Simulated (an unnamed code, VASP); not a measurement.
# AlP in two plane-wave programs, part 3 of 3

Wanted: the spread between two codes on one cell, functional and k mesh. The cell is taken from a series of runs on this material, whose earlier steps may have relaxed, scaled, displaced or heated it; both programs get it as it stands.

VASP 6.6.1 and the unnamed code.

So far: Set-up; the unnamed code: zone-centre phonons, PBE, pair 1; VASP: zone-centre phonons, PBE, pair 1; Comparison.

## (5) VASP: zone-centre phonons, PBE, pair 2

Level of this step: PBE; plane waves and PAW (Al, P) (VASP).

Second derivatives magnify differences that forces hide, and they need a tight electronic threshold. The cell compared in this pair holds 41.14 Å³, against 40.53 Å³ for the pair before.

File INCAR:

```
SYSTEM = AlP
PREC = Accurate
ENCUT = 500
EDIFF = 1E-08
NELM = 120
ISMEAR = 0
SIGMA = 0.01
LREAL = .FALSE.
ALGO = Normal
GGA = PE
NBANDS = 10
LORBIT = 11
LWAVE = .FALSE.
LCHARG = .FALSE.
ISIF = 2
IBRION = 8
LEPSILON = .TRUE.
LASPH = .TRUE.
GGA_COMPAT = .FALSE.
EFERMI = MIDGAP
KPAR = 2
```

File POSCAR:

```
AlP
1.0
    0.0280760543      2.7541188064      2.7541188064
    2.7541188064      0.0280760543      2.7541188064
    2.7541188064      2.7541188064      0.0280760543
Al P
1 1
Direct
    0.9992493893      0.9992493893      0.9992493893
    0.7507506107      0.7507506107      0.7507506107
```

File KPOINTS:

```
Automatic mesh
0
Gamma
12 12 12
0 0 0
```

PAW data sets: Al and P (PBE family, release 64).

Run with:

```
$ mpirun -np 2 vasp_std
```

Numbers of over 12 decimals in the logs are rounded to 6 here.

What it wrote:

```text
[... set-up lines as in an earlier step ...]
 entering main loop
       N       E                     dE             d eps       ncg     rms          rms(c)
DAV:   1     0.117533706157E+02    0.11753E+02   -0.30833E+03  3820   0.591E+02
DAV:   2    -0.985526478241E+01   -0.21609E+02   -0.20581E+02  4998   0.910E+01
DAV:   3    -0.107132665596E+02   -0.85800E+00   -0.85664E+00  4822   0.181E+01
DAV:   4    -0.107198117307E+02   -0.65452E-02   -0.65444E-02  4594   0.188E+00
[...]
DAV:  12    -0.103730205545E+02   -0.73991E-06   -0.13677E-06  4220   0.760E-03    0.419E-03
DAV:  13    -0.103730209147E+02   -0.36017E-06   -0.38236E-07  4206   0.352E-03    0.154E-03
DAV:  14    -0.103730209070E+02    0.77106E-08   -0.19502E-08  4490   0.854E-04
   1 F= -.10373021E+02 E0= -.10373021E+02  d E =0.000000E+00
 Linear response reoptimize wavefunctions to high precision
DAV:   1    -0.103730208957E+02    0.11290E-07   -0.28646E-09  4404   0.299E-04
DAV:   2    -0.103730208957E+02    0.21373E-10   -0.44937E-11  2114   0.514E-05
 Linear response G [H, r] |phi>, progress :
  Direction:   1
[...]
RMM:  11    -0.580621857218E-02    0.20281E-08   -0.12564E-09 16699   0.515E-06    0.103E-06
 first order change of Fermi-energy   0.47135E+00
 force on displaced ion       1 direction 1 :  -9.964   0.059   0.059
 Born effective charge ion    1 direction 1 :   2.236   0.014   0.014
 Linear response progress:
  Degree of freedom:   2/  2
       N       E                     dE             d eps       ncg     rms          rms(c)
RMM:   1    -0.498399000508E-01   -0.49840E-01    0.43778E-02 22503   0.147E+00
RMM:   2    -0.487419362864E-01    0.10980E-02   -0.94211E-04 14730   0.214E-01    0.112E-01
RMM:   3    -0.490724989712E-01   -0.33056E-03   -0.12165E-04 15266   0.582E-02    0.607E-02
RMM:   4    -0.496067491973E-01   -0.53425E-03   -0.90677E-05 15304   0.459E-02    0.146E-02
[...]
RMM:   9    -0.496248089693E-01    0.23024E-06   -0.64570E-09 15921   0.114E-04    0.625E-05
RMM:  10    -0.496249271183E-01   -0.11815E-06   -0.19592E-09 17104   0.164E-05    0.124E-05
RMM:  11    -0.496249362176E-01   -0.90993E-08   -0.21374E-09 16297   0.860E-06    0.316E-06
 first order change of Fermi-energy  -0.47096E+00
 force on displaced ion       2 direction 1 :  -9.966   0.059   0.059
 Born effective charge ion    2 direction 1 :  -2.238  -0.014  -0.014
 Born effective charges drift removed
 Linear response finished
```

From OUTCAR (step 5):

```text
  Total        0.3043865      0.3043865      0.3043865     -0.1626587     -0.1626587     -0.1626587
  in kB       11.8535931     11.8535931     11.8535931     -6.3343467     -6.3343467     -6.3343467
  external PRESSURE =      11.8535931 kB  Pullay stress =       0.0000000 kB

 POSITION                                       TOTAL-FORCE (eV/Angst)
 -----------------------------------------------------------------------------------
      5.53216      5.53216      5.53216         0.000325      0.000325      0.000325
      4.15639      4.15639      4.15639        -0.000325     -0.000325     -0.000325
 -----------------------------------------------------------------------------------
    total drift:                               -0.000032     -0.000032     -0.000032

 MACROSCOPIC STATIC DIELECTRIC TENSOR (including local field effects in DFT)
 ------------------------------------------------------
           8.135419     0.033048     0.033048
           0.033048     8.135419     0.033048
           0.033048     0.033048     8.135419
 ------------------------------------------------------

 MACROSCOPIC STATIC DIELECTRIC TENSOR IONIC CONTRIBUTION
 ------------------------------------------------------
           2.209167     0.041271     0.041271
           0.041271     2.209167     0.041271
           0.041271     0.041271     2.209167
 ------------------------------------------------------

[... 1 part as in an earlier step ...]

[... 1 further part left out ...]
```

## (6) the unnamed code: zone-centre phonons, PBE, pair 2

The same cell, functional and mesh now go to the unnamed code, which takes its cutoff from its data sets.

The cell is taken from a series of runs on this material, whose earlier steps may have relaxed, scaled, displaced or heated it; both programs get it as it stands.

File input.yaml:

```yaml
crystal:
  lattice:
    - [0.0280760543, 2.7541188064, 2.7541188064]
    - [2.7541188064, 0.0280760543, 2.7541188064]
    - [2.7541188064, 2.7541188064, 0.0280760543]
  atoms:
    - { symbol: Al, position: [-0.0007506107, -0.0007506107, -0.0007506107] }
    - { symbol: P, position: [0.7507506107, 0.7507506107, 0.7507506107] }
kpoints:
  mp_grid: { grid: [12, 12, 12] }
hamiltonian:
  xc: pbe
  pseudopotentials: { kind: paw, paw: { folder: soft_1 } }
scf:
  occupations: { method: fixed }
output:
  eigenvalues: true
phonons:
  method: dfpt
  dielectric: true
  rigid_motions: translations
```

Run with:

```
$ dft run input.yaml --threads 4 --pin off --max-ram 10240MiB --backend cpu --events-out ev --progress --plain --runs-dir out
```

What it wrote:

```text
[...]
Crystal: 2 atoms, lattice volume = 41.142 Å³
Basis set: ecut = 420 eV, 845 PW (Γ), exchange–correlation on 54×54×54 points (8 copies of the dense FFT grid, shifted against one another)
Bands: 8, of which v1, the nominal top of the filled ones, is band 4 counted from 1 (3 counted from 0)
Symmetry: 6 space group operations
k-points: 476 of 1728 (irreducible under 2 space group operations, time reversal used)
[...]
optical modes at Γ + LO–TO along q̂ = [1.0000, 0.0000, 0.0000]:
      ω (cm⁻¹)  modes    IR ((D/Å)²/amu)
[...]
optical modes at Γ + LO–TO along q̂ = [0.0000, 1.0000, 0.0000]:
      ω (cm⁻¹)  modes    IR ((D/Å)²/amu)
[...]
489.48      1             7.9948
  optical modes at Γ + LO–TO along q̂ = [0.0000, 0.0000, 1.0000]:
      ω (cm⁻¹)  modes    IR ((D/Å)²/amu)
        432.73      1             8.1040
        435.28      1             7.9031
        489.48      1             7.9948
[key lines of the parts left out:]
SCF converged after 8 iterations
Free energy (F): -1294.440969 eV
Fermi energy:    4.970680 eV
```

It took 26 s on 4 threads of Arm Neoverse V1, shared host; peak memory 0.75 GiB.

## (7) Differences

The two programs side by side:

```
                                     quantity  unnamed  VASP  difference
                                        ε∞ xx    8.10   8.14     -0.43 %
                                        ε∞ yy    8.10   8.14     -0.43 %
                                        ε∞ zz    8.10   8.14     -0.43 %
Born charge of Al1 (mean of the diagonal) (e)    2.24   2.24        0.00
 Born charge of P2 (mean of the diagonal) (e)   -2.24  -2.24        0.00
                        optical mode 1 (cm⁻¹)   431.5  430.9     +0.13 %
                   optical mode 2 to 3 (cm⁻¹)   435.3  434.8     +0.12 %
```

Modes are paired by rising frequency, not by their patterns, so a pair may set unlike modes beside each other; they are those without the splitting of longitudinal modes.

## (8) VASP: zone-centre phonons, PBE, pair 3

Second derivatives magnify differences that forces hide, and they need a tight electronic threshold. The cell compared in this pair holds 42.38 Å³, against 41.14 Å³ for the pair before.

INCAR is that of step 5.

File POSCAR:

```
AlP
1.0
   -0.0276026868      2.7535116359      2.7535116359
    2.7535116359     -0.0276026868      2.7535116359
    2.7535116359      2.7535116359     -0.0276026868
Al P
1 1
Direct
    0.0007054148      0.0007054148      0.0007054148
    0.7492945852      0.7492945852      0.7492945852
```

KPOINTS is that of step 5.

Run with:

```
$ mpirun -np 2 vasp_std
```

What it wrote:

```text
[... set-up lines as in an earlier step ...]
 entering main loop
       N       E                     dE             d eps       ncg     rms          rms(c)
DAV:   1     0.117091207043E+02    0.11709E+02   -0.30404E+03  3812   0.588E+02
DAV:   2    -0.982445089799E+01   -0.21534E+02   -0.20626E+02  4950   0.901E+01
DAV:   3    -0.107025031061E+02   -0.87805E+00   -0.87665E+00  4730   0.184E+01
DAV:   4    -0.107099835297E+02   -0.74804E-02   -0.74796E-02  4624   0.203E+00
[...]
DAV:  12    -0.103727718580E+02   -0.87769E-06   -0.14534E-06  4236   0.798E-03    0.395E-03
DAV:  13    -0.103727722458E+02   -0.38774E-06   -0.41849E-07  4208   0.370E-03    0.148E-03
DAV:  14    -0.103727722466E+02   -0.85811E-09   -0.21292E-08  4602   0.895E-04
   1 F= -.10372772E+02 E0= -.10372772E+02  d E =0.000000E+00
 Linear response reoptimize wavefunctions to high precision
DAV:   1    -0.103727722340E+02    0.12654E-07   -0.26430E-09  4370   0.283E-04
DAV:   2    -0.103727722340E+02   -0.28990E-11   -0.44088E-11  2166   0.501E-05
 Linear response G [H, r] |phi>, progress :
  Direction:   1
[...]
RMM:  11    -0.573513020735E-02    0.14784E-08   -0.54235E-09 16797   0.549E-06    0.120E-06
 first order change of Fermi-energy   0.82218E+00
 force on displaced ion       1 direction 1 :  -9.276  -0.076  -0.076
 Born effective charge ion    1 direction 1 :   2.255  -0.014  -0.014
 Linear response progress:
  Degree of freedom:   2/  2
       N       E                     dE             d eps       ncg     rms          rms(c)
RMM:   1    -0.497195909397E-01   -0.49720E-01    0.44910E-02 22661   0.146E+00
RMM:   2    -0.486610882398E-01    0.10585E-02   -0.97552E-04 14734   0.214E-01    0.110E-01
RMM:   3    -0.489719275281E-01   -0.31084E-03   -0.11846E-04 15291   0.568E-02    0.595E-02
RMM:   4    -0.494835983314E-01   -0.51167E-03   -0.87806E-05 15281   0.446E-02    0.140E-02
[...]
RMM:   9    -0.494955899976E-01    0.19815E-06    0.17446E-08 15949   0.113E-04    0.569E-05
RMM:  10    -0.494957086025E-01   -0.11860E-06    0.13898E-08 17080   0.172E-05    0.968E-06
RMM:  11    -0.494957161376E-01   -0.75351E-08    0.17226E-08 16450   0.800E-06    0.299E-06
 first order change of Fermi-energy  -0.82181E+00
 force on displaced ion       2 direction 1 :  -9.276  -0.076  -0.076
 Born effective charge ion    2 direction 1 :  -2.257   0.014   0.014
 Born effective charges drift removed
 Linear response finished
```

Parts of OUTCAR (step 8):

```text
  Total       -0.3333107     -0.3333107     -0.3333107      0.1573029      0.1573029      0.1573029
  in kB      -12.6004912    -12.6004912    -12.6004912      5.9466866      5.9466866      5.9466866
  external PRESSURE =     -12.6004912 kB  Pullay stress =       0.0000000 kB

 POSITION                                       TOTAL-FORCE (eV/Angst)
 -----------------------------------------------------------------------------------
      0.00387      0.00387      0.00387        -0.000278     -0.000278     -0.000278
      4.10570      4.10570      4.10570         0.000278      0.000278      0.000278
 -----------------------------------------------------------------------------------
    total drift:                               -0.000131     -0.000131     -0.000131

 MACROSCOPIC STATIC DIELECTRIC TENSOR (including local field effects in DFT)
 ------------------------------------------------------
           8.190867    -0.034765    -0.034765
          -0.034765     8.190867    -0.034765
          -0.034765    -0.034765     8.190867
 ------------------------------------------------------

 MACROSCOPIC STATIC DIELECTRIC TENSOR IONIC CONTRIBUTION
 ------------------------------------------------------
           2.343081    -0.047186    -0.047186
          -0.047186     2.343081    -0.047186
          -0.047186    -0.047186     2.343081
 ------------------------------------------------------

[... 1 part as in an earlier step ...]

[... 1 further part left out ...]
```

## (9) the unnamed code: zone-centre phonons, PBE, pair 3

The same cell, functional and mesh now go to the unnamed code, which takes its cutoff from its data sets.

The cell is taken from a series of runs on this material, whose earlier steps may have relaxed, scaled, displaced or heated it; both programs get it as it stands.

input.yaml, the sections that differ from step 6:

```yaml
crystal:
  lattice:
    - [-0.0276026868, 2.7535116359, 2.7535116359]
    - [2.7535116359, -0.0276026868, 2.7535116359]
    - [2.7535116359, 2.7535116359, -0.0276026868]
  atoms:
    - { symbol: Al, position: [0.0007054148, 0.0007054148, 0.0007054148] }
    - { symbol: P, position: [0.7492945852, 0.7492945852, 0.7492945852] }
# kpoints, hamiltonian, scf, output, phonons: as in step 6
```

Run with:

```
$ dft run input.yaml --threads 4 --pin off --max-ram 10240MiB --backend cpu --events-out ev --progress --plain --runs-dir out
```

What it wrote:

```text
[...]
Crystal: 2 atoms, lattice volume = 42.381 Å³
Basis set: ecut = 420 eV, 869 PW (Γ), exchange–correlation on 54×54×54 points (8 copies of the dense FFT grid, shifted against one another)
Bands: 8, of which v1, the nominal top of the filled ones, is band 4 counted from 1 (3 counted from 0)
Symmetry: 6 space group operations
k-points: 476 of 1728 (irreducible under 2 space group operations, time reversal used)
[...]
optical modes at Γ + LO–TO along q̂ = [1.0000, 0.0000, 0.0000]:
      ω (cm⁻¹)  modes    IR ((D/Å)²/amu)
[...]
optical modes at Γ + LO–TO along q̂ = [0.0000, 1.0000, 0.0000]:
      ω (cm⁻¹)  modes    IR ((D/Å)²/amu)
[...]
474.97      1             8.1221
  optical modes at Γ + LO–TO along q̂ = [0.0000, 0.0000, 1.0000]:
      ω (cm⁻¹)  modes    IR ((D/Å)²/amu)
        417.06      1             8.2321
        420.41      1             8.0399
        474.97      1             8.1221
[key lines of the parts left out:]
SCF converged after 8 iterations
Free energy (F): -1294.441170 eV
Fermi energy:    4.723573 eV
```

It took 25 s on 4 threads of Arm Neoverse V1, shared host; peak memory 0.77 GiB.

## (10) Side by side

Both answers:

```csv
quantity,unnamed code,VASP,difference
ε∞ xx,8.15,8.19,-0.44 %
ε∞ yy,8.15,8.19,-0.44 %
ε∞ zz,8.15,8.19,-0.44 %
Born charge of Al1 (mean of the diagonal) (e),2.25,2.26,0.00
Born charge of P2 (mean of the diagonal) (e),-2.25,-2.26,0.00
optical mode 1 to 2 (cm⁻¹),417.1,416.5,+0.12 %
optical mode 3 (cm⁻¹),422.1,421.6,+0.12 %
```

Modes are paired by rising frequency, not by their patterns, so a pair may set unlike modes beside each other; they are those without the splitting of longitudinal modes.

## (11) Results

| Quantity | Value |
| --- | --- |
| r.m.s. difference of the optical zone-centre modes, each program's sorted by frequency (zone-centre phonons, PBE, pair 1) | 0.55 cm⁻¹ |
| r.m.s. difference of the optical zone-centre modes, each program's sorted by frequency (zone-centre phonons, PBE, pair 2) | 0.52 cm⁻¹ |
| r.m.s. difference of the optical zone-centre modes, each program's sorted by frequency (zone-centre phonons, PBE, pair 3) | 0.51 cm⁻¹ |

In words: The r.m.s. difference of the optical zone-centre modes, each program's sorted by frequency is 0.55 cm⁻¹ (zone-centre phonons, PBE, pair 1). How closely two codes agree says nothing of how well the functional describes the real material.

[Lines on the potential files, build, host, timing and source positions are cut from VASP's logs without a mark.]

[Logs are printed without paths, hosts, clocks, repeated set-up lines and the standing remarks that a program may print on its own settings, such as how far it seeks lower states.]

[Hosts, paths, dates, database ids (printed as entryN), source tags and the programs' standing remarks are cut or masked in the printed files.]

[VASP runs that did not converge can be left out without a line of their own.]
